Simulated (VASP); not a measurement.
# HgPt (P4/mmm) in VASP: notebook

HgPt is run at these levels: PBEsol; tasks: relaxation of cell and atoms.

Program: VASP 6.6.1. These are calculated values, not measurements. Logs are shortened: lines on timing, memory, paths and dates and some standing lists are left out, and cuts for length are marked.

### 1 The cell of the first run

The structure is tetragonal, space group P4/mmm (No. 123). Conventional cell: a = 2.936 Å, b = 2.936 Å, c = 3.819 Å, α = 90.00°, β = 90.00°, γ = 90.00°. Hg (site symmetry 4/mmm) has 8 Pt at 2.82 Å and 6 Hg at 2.94 to 3.82 Å within 3.9 Å. Pt (site symmetry 4/mmm) has 8 Hg at 2.82 Å and 6 Pt at 2.94 to 3.82 Å within 3.9 Å.

### 2 Relaxation of cell and atoms, PBEsol, target pressure 8 GPa, at which the enthalpy is minimised

Input file INCAR:

```
PREC = Accurate ; ENCUT = 600
EDIFF = 1E-7 ; ISMEAR = 0
SIGMA = 0.1 ; LREAL = False
LASPH = True ; NELM = 80
ALGO = Fast ; ISIF = 3
LWAVE = False ; LCHARG = False
GGA = PS ; IBRION = 2
NSW = 70 ; EDIFFG = -0.008
PSTRESS = 80.0
```

Input file KPOINTS:

```
Automatic mesh
0
Gamma
  14 14 12
```

Input file POSCAR:

```
HgPt
1.0
    2.9357977332      0.0000000000      0.0000000000
    0.0000000000      2.9357977332      0.0000000000
    0.0000000000      0.0000000000      3.8190459752
Hg Pt
1 1
Direct
    0.0000000000      0.0000000000      0.0000000000
    0.5000000000      0.5000000000      0.5000000000
```

Potentials or basis: VASP PAW PBE potentials, release 64 (Hg, Pt).

Run with:

```bash
$ cat potpaw_PBE.64/Hg/POTCAR potpaw_PBE.64/Pt/POTCAR > POTCAR
$ mpirun -np 1 vasp_std > vasp.out
```

OUTCAR:

```text
PREC = Accurate
   ENCUT = 600
   EDIFF = 1E-7
   ISMEAR = 0
   LREAL = False
   LASPH = True
   NELM = 80
   ISIF = 3
   GGA = PS
   IBRION = 2
   NSW = 70
   EDIFFG = -0.008
   PSTRESS = 80.0

 ion  position               nearest neighbor table
   1  0.000  0.000  0.000-   2 2.82   2 2.82   2 2.82   2 2.82   2 2.82   2 2.82   2 2.82   2 2.82

   2  0.500  0.500  0.500-   1 2.82   1 2.82   1 2.82   1 2.82   1 2.82   1 2.82   1 2.82   1 2.82

  LATTYP: Found a simple tetragonal cell.
 ALAT       =     2.9357977332
 C/A-ratio  =     1.3008545964

  Lattice vectors:

 A1 = (   2.9357977332,   0.0000000000,   0.0000000000)
 A2 = (   0.0000000000,   2.9357977332,   0.0000000000)
 A3 = (   0.0000000000,   0.0000000000,   3.8190459752)

Analysis of symmetry for initial positions (statically):
=====================================================================
 Subroutine PRICEL returns:
 Original cell was already a primitive cell.

 Routine SETGRP: Setting up the symmetry group for a
 simple tetragonal supercell.

 Subroutine GETGRP returns: Found 16 space group operations
 (whereof 16 operations were pure point group operations)
 out of a pool of 16 trial point group operations.

The static configuration has the point symmetry D_4h.

Analysis of symmetry for dynamics (positions and initial velocities):
=====================================================================
 Subroutine PRICEL returns:
 Original cell was already a primitive cell.

 Routine SETGRP: Setting up the symmetry group for a
 simple tetragonal supercell.

 Subroutine GETGRP returns: Found 16 space group operations
 (whereof 16 operations were pure point group operations)
 out of a pool of 16 trial point group operations.

The dynamic configuration has the point symmetry D_4h.

 Subroutine INISYM returns: Found 16 space group operations
 (whereof 16 operations are pure point group operations),
 and found     1 'primitive' translations

----------------------------------------------------------------------------------------

                                     Primitive cell

  volume of cell :      32.9160

  direct lattice vectors                    reciprocal lattice vectors
     2.935797733  0.000000000  0.000000000     0.340622921  0.000000000  0.000000000
     0.000000000  2.935797733  0.000000000     0.000000000  0.340622921  0.000000000
     0.000000000  0.000000000  3.819045975     0.000000000  0.000000000  0.261845499

  length of vectors
     2.935797733  2.935797733  3.819045975     0.340622921  0.340622921  0.261845499

  position of ions in fractional coordinates (direct lattice)
     0.000000000  0.000000000  0.000000000
     0.500000000  0.500000000  0.500000000

  ion indices of the primitive-cell ions
   primitive index   ion index
                 1           1
                 2           2

----------------------------------------------------------------------------------------

 KPOINTS: Automatic mesh

Automatic generation of k-mesh.
 Grid dimensions read from file:
 generate k-points for:   14   14   12

 Generating k-lattice:

  Cartesian coordinates                     Fractional coordinates (reciprocal lattice)
     0.024330209  0.000000000  0.000000000     0.071428571  0.000000000  0.000000000
     0.000000000  0.024330209  0.000000000     0.000000000  0.071428571  0.000000000
     0.000000000  0.000000000  0.021820458     0.000000000  0.000000000  0.083333333

  Length of vectors
     0.024330209  0.024330209  0.021820458

  Shift w.r.t. Gamma in fractional coordinates (k-lattice)
     0.000000000  0.000000000  0.000000000

 Subroutine IBZKPT returns following result:
 ===========================================

 Found    252 irreducible k-points:

 Following reciprocal coordinates:
            Coordinates               Weight
  0.000000  0.000000  0.000000      1.000000
  0.071429  0.000000  0.000000      4.000000
  0.142857  0.000000  0.000000      4.000000
  0.214286  0.000000  0.000000      4.000000
  0.285714  0.000000  0.000000      4.000000
  0.357143  0.000000  0.000000      4.000000
[... 16 lines left out ...]
  0.285714  0.214286  0.000000      8.000000
  0.357143  0.214286  0.000000      8.000000
 [... further k-points ...]
   k-points           NKPTS =    252   k-points in BZ     NKDIM =    252   number of bands    NBANDS=     15
   number of dos      NEDOS =    301   number of ions     NIONS =      2
   total plane-waves  NPLWV =  18432
   dimension x,y,z NGX =    24 NGY =   24 NGZ =   32
   dimension x,y,z NGXF=    48 NGYF=   48 NGZF=   64
   ions per type =               1   1
   NGX,Y,Z   is equivalent  to a cutoff of  13.59, 13.59, 13.93 a.u.
   NGXF,Y,Z  is equivalent  to a cutoff of  27.18, 27.18, 27.86 a.u.
 SYSTEM =  unknown system
   PREC   = accura    normal or accurate (medium, high low for compatibility)
   ISTART =      0    job   : 0-new  1-cont  2-samecut
   ICHARG =      2    charge: 1-file 2-atom 10-const
   ISPIN  =      1    spin polarized calculation?
   LNONCOLLINEAR =      F non collinear calculations
   LSORBIT =      F    spin-orbit coupling
   LASPH  =      T    aspherical Exc in radial PAW
   ENCUT  =  600.0 eV  44.10 Ry    6.64 a.u.   5.86  5.86  7.63*2*pi/ulx,y,z
   NELM   =     80;   NELMIN=  2; NELMDL= -5     # of ELM steps
   EDIFF  = 0.1E-06   stopping-criterion for ELM
   LREAL  =      F    real-space projection
   EDIFFG = -.8E-02   stopping-criterion for IOM
   NSW    =     70    number of steps for IOM
   IBRION =      2    ionic relax: 0-MD 1-quasi-New 2-CG
   NFREE  =      1    steps in history (QN), initial steepest desc. (CG)
   ISIF   =      3    stress and relaxation
   ISYM   =      2    0-nonsym 1-usesym 2-fastsym
   POTIM  = 0.5000    time-step for ionic-motion
   TEBEG  =    0.0;   TEEND  =   0.0 temperature during run
   PSTRESS=   80.0 pullay stress
   NELECT =      22.0000    total number of electrons
   NUPDOWN=      -1.0000    fix difference up-down
   EMIN   =  10.00;   EMAX   =-10.00  energy-range for DOS
   EFERMI =   0.00;   METHOD = LEGACY
   ISMEAR =     0;   SIGMA  =   0.10  broadening in eV -4-tet -1-fermi 0-gaus
   EFERMI_NEDOS =   21; number of points for ismear=-14 and -15
   IALGO  =     68    algorithm
   IMIX   =      4    mixing-type and parameters
     AMIX     =   0.40;   BMIX     =  1.00
     AMIX_MAG =   1.60;   BMIX_MAG =  1.00
  volume/ion in A,a.u.               =      16.46       111.06
  Fermi-wavevector in a.u.,A,eV,Ry     =   1.431353  2.704864 27.875217  2.048771
  Thomas-Fermi vector in A             =   2.551099
   LORBIT       =      0    0 simple, 1 ext, 2 COOP (PROOUT), +10 PAW based schemes
   GGA     = PS    functional components
   LHFCALC =     F    Hartree Fock is set to
   AEXX    =    0.0000 exact exchange contribution
   IVDW    =     0    specifies the selected vdW correction
   LEPSILON=     F    determine dielectric tensor
   LRPA    =     F    only Hartree local field effects (RPA)
 conjugate gradient relaxation of ions
 non-spin polarized calculation
 RMM-DIIS sequential band-by-band and
 Gauss-broadening in eV      SIGMA  =   0.10
  energy-cutoff  :      600.00
  volume of cell :       32.92
 maximum number of plane-waves:      1128
 NGX is ok and might be reduce to    24
   NGX = 11   NGY = 11   NGZ = 15

--------------------------------------- Ionic step        1  -------------------------------------------

 number of electron      21.9999999 magnetization

 Free energy of the ion-electron system (eV)
  ---------------------------------------------------
  ext. energy  EPLUGINS =         0.00000000
  ---------------------------------------------------
  free energy    TOTEN  =        -7.48918977 eV

  energy without entropy =       -7.48666704  energy(sigma->0) =       -7.48792840

------------------------ aborting loop because EDIFF is reached ----------------------------------------

  FORCE on cell =-STRESS in cart. coord.  units (eV):
  Direction    XX          YY          ZZ          XY          YZ          ZX
  --------------------------------------------------------------------------------------
  -------------------------------------------------------------------------------------
  Total        2.0076763      2.0076763      2.0979576      0.0000000      0.0000000      0.0000000
  in kB       97.7230754     97.7230754    102.1174929      0.0000000      0.0000000      0.0000000
  external PRESSURE =      19.1878812 kB  Pullay stress =      80.0000000 kB
[... 175 lines left out ...]
  enthalpy is  TOTEN    =        -5.8473614543 eV   P V=        1.6578578546

--------------------------------------- Ionic step        6  -------------------------------------------

 number of electron      22.0000000 magnetization

 Free energy of the ion-electron system (eV)
  ---------------------------------------------------
  ext. energy  EPLUGINS =         0.00000000
  ---------------------------------------------------
  free energy    TOTEN  =        -7.50516808 eV

  energy without entropy =       -7.50258376  energy(sigma->0) =       -7.50387592

 E-fermi :   7.5488     XC(G=0): -13.0466

 val. band max:        7.5486854445   @ k =   0.2857   0.1429   0.4167
 cond. band min:       7.5635687561   @ k =   0.2857   0.2857   0.5000
 fundamental gap:      0.0148833116
 Fermi energy:         7.5488378291

 k-point     1 :       0.0000    0.0000    0.0000
  band No.  band energies     occupation
      1      -3.3402      2.00000
      2      -1.4014      2.00000
      3      -1.2050      2.00000
      4       0.4247      2.00000
      5       0.4247      2.00000
      6       1.1249      2.00000
      7       3.4707      2.00000
      8       4.4358      2.00000
      9       6.3848      2.00000
     10       6.3848      2.00000
     11       6.6885      2.00000
     12       8.8356      0.00000
     13      14.2242      0.00000
     14      16.1739      0.00000
     15      16.1739      0.00000
[... 397 lines left out ...]
 k-point    24 :       0.3571    0.2143    0.0000
  band No.  band energies     occupation
      1      -0.8713      2.00000
      2      -0.4730      2.00000
      3      -0.3471      2.00000
      4      -0.0131      2.00000
      5       0.0155      2.00000
      6       1.4594      2.00000
      7       4.4128      2.00000
      8       4.5051      2.00000
      9       4.7510      2.00000
     10       5.6974      2.00000
     11       6.0035      2.00000
     12       9.7534      0.00000
     13      14.0627      0.00000
     14      15.3671      0.00000
     15      17.6301      0.00000

 [... further k-points ...]
[... 5 lines left out ...]
  --------------------------------------------------------------------------------------
  -------------------------------------------------------------------------------------
  Total        1.6463961      1.6463961      1.6436747      0.0000000     -0.0000000      0.0000000
  in kB       79.4526108     79.4526108     79.3212809      0.0000000     -0.0000000      0.0000000
  external PRESSURE =      -0.5911658 kB  Pullay stress =      80.0000000 kB
[... 17 lines left out ...]
  FREE ENERGIE OF THE ION-ELECTRON SYSTEM (eV)
  ---------------------------------------------------
  free  energy   TOTEN  =        -7.5051680765 eV

  energy  without entropy=       -7.5025837626  energy(sigma->0) =       -7.50387592

  enthalpy is  TOTEN    =        -5.8474291640 eV   P V=        1.6577389125

 reached required accuracy - stopping structural energy minimisation
```

Wall time 8.2 min (1 thread of Intel Xeon 8259CL, shared host); peak memory 0.31 GiB.

What came out:

- Free energy: -7.5052 eV
- Relaxed volume: 16.60 Å³/atom
- Relaxed cell: a = 2.938 Å, b = 2.938 Å, c = 3.846 Å, α = 90.00°, β = 90.00°, γ = 90.00°
- Space group after relaxing (to 0.1 Å): P4/mmm (No. 123)
- Energy change on relaxing (the run minimises the enthalpy): -8.0 meV/atom
- Ionic steps: 6
- Pressure after relaxing: 7.9 GPa
- Band gap on the k mesh: zero (bands 11 and 12 overlap by 3.92 eV)

Step by step:
| step | energy change (eV) | largest force (eV/Å) | pressure (GPa) | volume (Å³) |
| --- | --- | --- | --- | --- |
| 1 | 0.0000 | 0.0000 | 9.92 | 32.92 |
| 2 | -0.0400 | 0.0000 | 3.79 | 33.86 |
| 3 | -0.0157 | 0.0000 | 8.00 | 33.20 |
| 4 | -0.0160 | 0.0000 | 7.94 | 33.20 |
| 5 | -0.0160 | 0.0000 | 7.94 | 33.20 |
| 6 | -0.0160 | 0.0000 | 7.94 | 33.20 |

Final structure:
```yaml
crystal:
  lattice:
    - [2.93806, 0.00000, 0.00000]
    - [0.00000, 2.93806, 0.00000]
    - [0.00000, 0.00000, 3.84606]
  atoms:
    - { symbol: Hg, position: [0.00000, 0.00000, 0.00000] }
    - { symbol: Pt, position: [0.50000, 0.50000, 0.50000] }
```

Caveat: the cell is relaxed towards a set pressure, so the run minimises the enthalpy, not the energy; the PAW data sets were made with another functional, which shifts forces and pressure a little; spin-orbit coupling is left out, which moves the levels of the heavy elements.

### 3 Relaxation of cell and atoms, PBEsol, target pressure 3 GPa, at which the enthalpy is minimised

This run uses another cell than the first one, of 16.68 Å³/atom.

Input file INCAR:

```
ALGO     = Fast           # electronic algorithm
EDIFF    = 1E-6           # SCF threshold, eV
EDIFFG   = -0.008         # ionic threshold
ENCUT    = 600            # plane-wave cutoff, eV
GGA      = PS             # functional
IBRION   = 2              # ionic algorithm
ISIF     = 3              # what is computed and relaxed
ISMEAR   = 0              # smearing method
LASPH    = T              # aspherical terms in the spheres
LCHARG   = F              # write CHGCAR
LREAL    = F              # projectors in reciprocal space
LWAVE    = F              # write WAVECAR
NELM     = 80             # most SCF steps
NSW      = 70             # ionic steps
PREC     = Accurate       # precision mode
PSTRESS  = 30.0         
SIGMA    = 0.1            # smearing width, eV
```

Input file KPOINTS:

```
k-points
0
Gamma
  14 14 12
```

Input file POSCAR:

```
HgPt
1.0
    2.9491087245      0.0000000000      0.0000000000
    0.0000000000      2.9491087245      0.0000000000
    0.0000000000      0.0000000000      3.8353921793
Hg Pt
1 1
Direct
    0.0000000000      0.0000000000      0.0000000000
    0.5000000000      0.5000000000      0.5000000000
```

Potentials or basis: VASP PAW PBE potentials, release 64 (Hg, Pt).

Run with:

```bash
$ cat potpaw_PBE.64/Hg/POTCAR potpaw_PBE.64/Pt/POTCAR > POTCAR
$ mpirun -np 1 vasp_std > vasp.out
```

It took 6.7 min on 1 thread of Intel Xeon 8259CL, shared host; peak memory 0.31 GiB.

Results (log left out):

```
Free energy                                                : -7.5321 eV
Relaxed volume                                             : 17.00 Å³/atom
Relaxed cell                                               : a = 2.962 Å, b = 2.962 Å, c = 3.873 Å, α = 90.00°, β = 90.00°, γ = 90.00°
Space group after relaxing (to 0.1 Å)                      : P4/mmm (No. 123)
Energy change on relaxing (the run minimises the enthalpy) : -9.9 meV/atom
Ionic steps                                                : 6
Pressure after relaxing                                    : 3.0 GPa
Band gap on the k mesh                                     : zero (bands 11 and 12 overlap by 3.86 eV)
```

Step by step:
```csv
step,energy change (eV),largest force (eV/Å),pressure (GPa),volume (Å³)
1,0.0000,0.0000,6.87,33.36
2,-0.0154,0.0000,-3.79,35.34
3,-0.0200,0.0000,2.91,34.01
4,-0.0197,0.0000,3.03,34.00
5,-0.0197,0.0000,3.03,34.00
6,-0.0197,0.0000,3.03,33.99
```

Final structure:
```
Hg Pt
1.0
     2.96244    0.00000    0.00000
     0.00000    2.96244    0.00000
     0.00000    0.00000    3.87339
Hg Pt
1 1
Direct
  0.00000 0.00000 0.00000
  0.50000 0.50000 0.50000
```

Levels at points of the mesh, in eV from the Fermi level:
```
           k point  band 9  band 10  band 11  band 12  band 13  band 14
(0.00, 0.00, 0.00)   -1.14    -1.14    -0.84     1.36     6.47     8.55
(0.50, 0.00, 0.00)   -3.44    -2.34    -1.67     0.88     8.56     9.65
(0.50, 0.50, 0.00)   -1.42    -0.11    -0.11     0.05     4.08     5.38
(0.00, 0.00, 0.50)   -2.41    -2.16    -2.16    -0.99    13.66    13.66
(0.50, 0.00, 0.50)   -1.53    -1.23    -1.14    -1.04     2.61     3.15
(0.50, 0.50, 0.50)   -1.68     0.06     1.76     5.21     5.95     5.95
```

Caveat: the cell is relaxed towards a set pressure, so the run minimises the enthalpy, not the energy; the PAW data sets were made with another functional, which shifts forces and pressure a little; spin-orbit coupling is left out, which moves the levels of the heavy elements. Zero-point motion and thermal expansion aren't in these numbers.

### 4 Relaxation of cell and atoms, PBEsol, target pressure 60 GPa, at which the enthalpy is minimised

This run uses another cell than the first one, of 14.04 Å³/atom.

Input file INCAR:

```
PREC = Accurate
ENCUT = 600
EDIFF = 1E-7
ISMEAR = 0
SIGMA = 0.1
LREAL = F
LASPH = T
NELM = 80
ALGO = Fast
ISIF = 3
LWAVE = F
LCHARG = F
GGA = PS
IBRION = 2
NSW = 70
EDIFFG = -0.008
PSTRESS = 600.0
```

Input file KPOINTS:

```
Automatic mesh
0
Gamma
  16 16 12
```

Input file POSCAR:

```
HgPt
1.0
    2.7802929480      0.0000000000      0.0000000000
    0.0000000000      2.7802929480      0.0000000000
    0.0000000000      0.0000000000      3.6330818306
Hg Pt
1 1
Direct
    0.0000000000      0.0000000000      0.0000000000
    0.5000000000      0.5000000000      0.5000000000
```

Run with:

```bash
$ cat potpaw_PBE.64/Hg/POTCAR potpaw_PBE.64/Pt/POTCAR > POTCAR
$ mpirun -np 1 vasp_std > vasp.out
```

Run time: 10 min. Hardware: 1 thread of Intel Xeon 8259CL, shared host; peak memory 0.32 GiB.

The run converged. Its results:

| Item | Value |
| --- | --- |
| Free energy | -6.6069 eV |
| Relaxed volume | 14.21 Å³/atom |
| Relaxed cell | a = 2.782 Å, b = 2.782 Å, c = 3.673 Å, α = 90.00°, β = 90.00°, γ = 90.00° |
| Space group after relaxing (to 0.1 Å) | P4/mmm (No. 123) |
| Energy change on relaxing (the run minimises the enthalpy) | -66.7 meV/atom |
| Ionic steps | 6 |
| Pressure after relaxing | 60.0 GPa |
| Band gap on the k mesh | zero (bands 11 and 12 overlap by 4.76 eV) |

Stress tensor (GPa, compression positive):
```
60.08  0.00  0.00
 0.00 60.08  0.00
 0.00  0.00 59.98
```

The path:
| step | energy change (eV) | largest force (eV/Å) | pressure (GPa) | volume (Å³) |
| --- | --- | --- | --- | --- |
| 1 | 0.0000 | 0.0000 | 65.93 | 28.08 |
| 2 | -0.6630 | 0.0000 | 34.32 | 30.25 |
| 3 | -0.1394 | 0.0000 | 59.75 | 28.44 |
| 4 | -0.1346 | 0.0000 | 59.99 | 28.43 |
| 5 | -0.1344 | 0.0000 | 60.01 | 28.43 |
| 6 | -0.1335 | 0.0000 | 60.05 | 28.42 |

Final structure:
```yaml
crystal:
  lattice:
    - [2.78188, 0.00000, 0.00000]
    - [0.00000, 2.78188, 0.00000]
    - [0.00000, 0.00000, 3.67266]
  atoms:
    - { symbol: Hg, position: [0.00000, 0.00000, 0.00000] }
    - { symbol: Pt, position: [0.50000, 0.50000, 0.50000] }
```

Levels at points of the mesh, in eV from the Fermi level:
```csv
k point,band 9,band 10,band 11,band 12,band 13,band 14
"(0.00, 0.00, 0.00)",-1.35,-1.35,-1.05,0.74,8.07,9.06
"(0.50, 0.00, 0.00)",-3.56,-3.18,-2.26,1.18,9.37,10.79
"(0.50, 0.50, 0.00)",-1.62,-0.77,-0.77,0.14,5.54,6.90
"(0.00, 0.00, 0.50)",-3.37,-2.92,-2.92,-1.31,15.07,15.34
"(0.50, 0.00, 0.50)",-2.15,-1.90,-1.37,-1.23,3.55,4.19
"(0.50, 0.50, 0.50)",-2.34,0.15,2.46,6.40,6.57,6.57
```

Caveat: the cell is relaxed towards a set pressure, so the run minimises the enthalpy, not the energy; the PAW data sets were made with another functional, which shifts forces and pressure a little; spin-orbit coupling is left out, which moves the levels of the heavy elements. Zero-point motion and thermal expansion aren't in these numbers.

(Part 1 of 2 ends here.)

The gap in the log of VASP goes by the Fermi energy; the results here count the filled bands.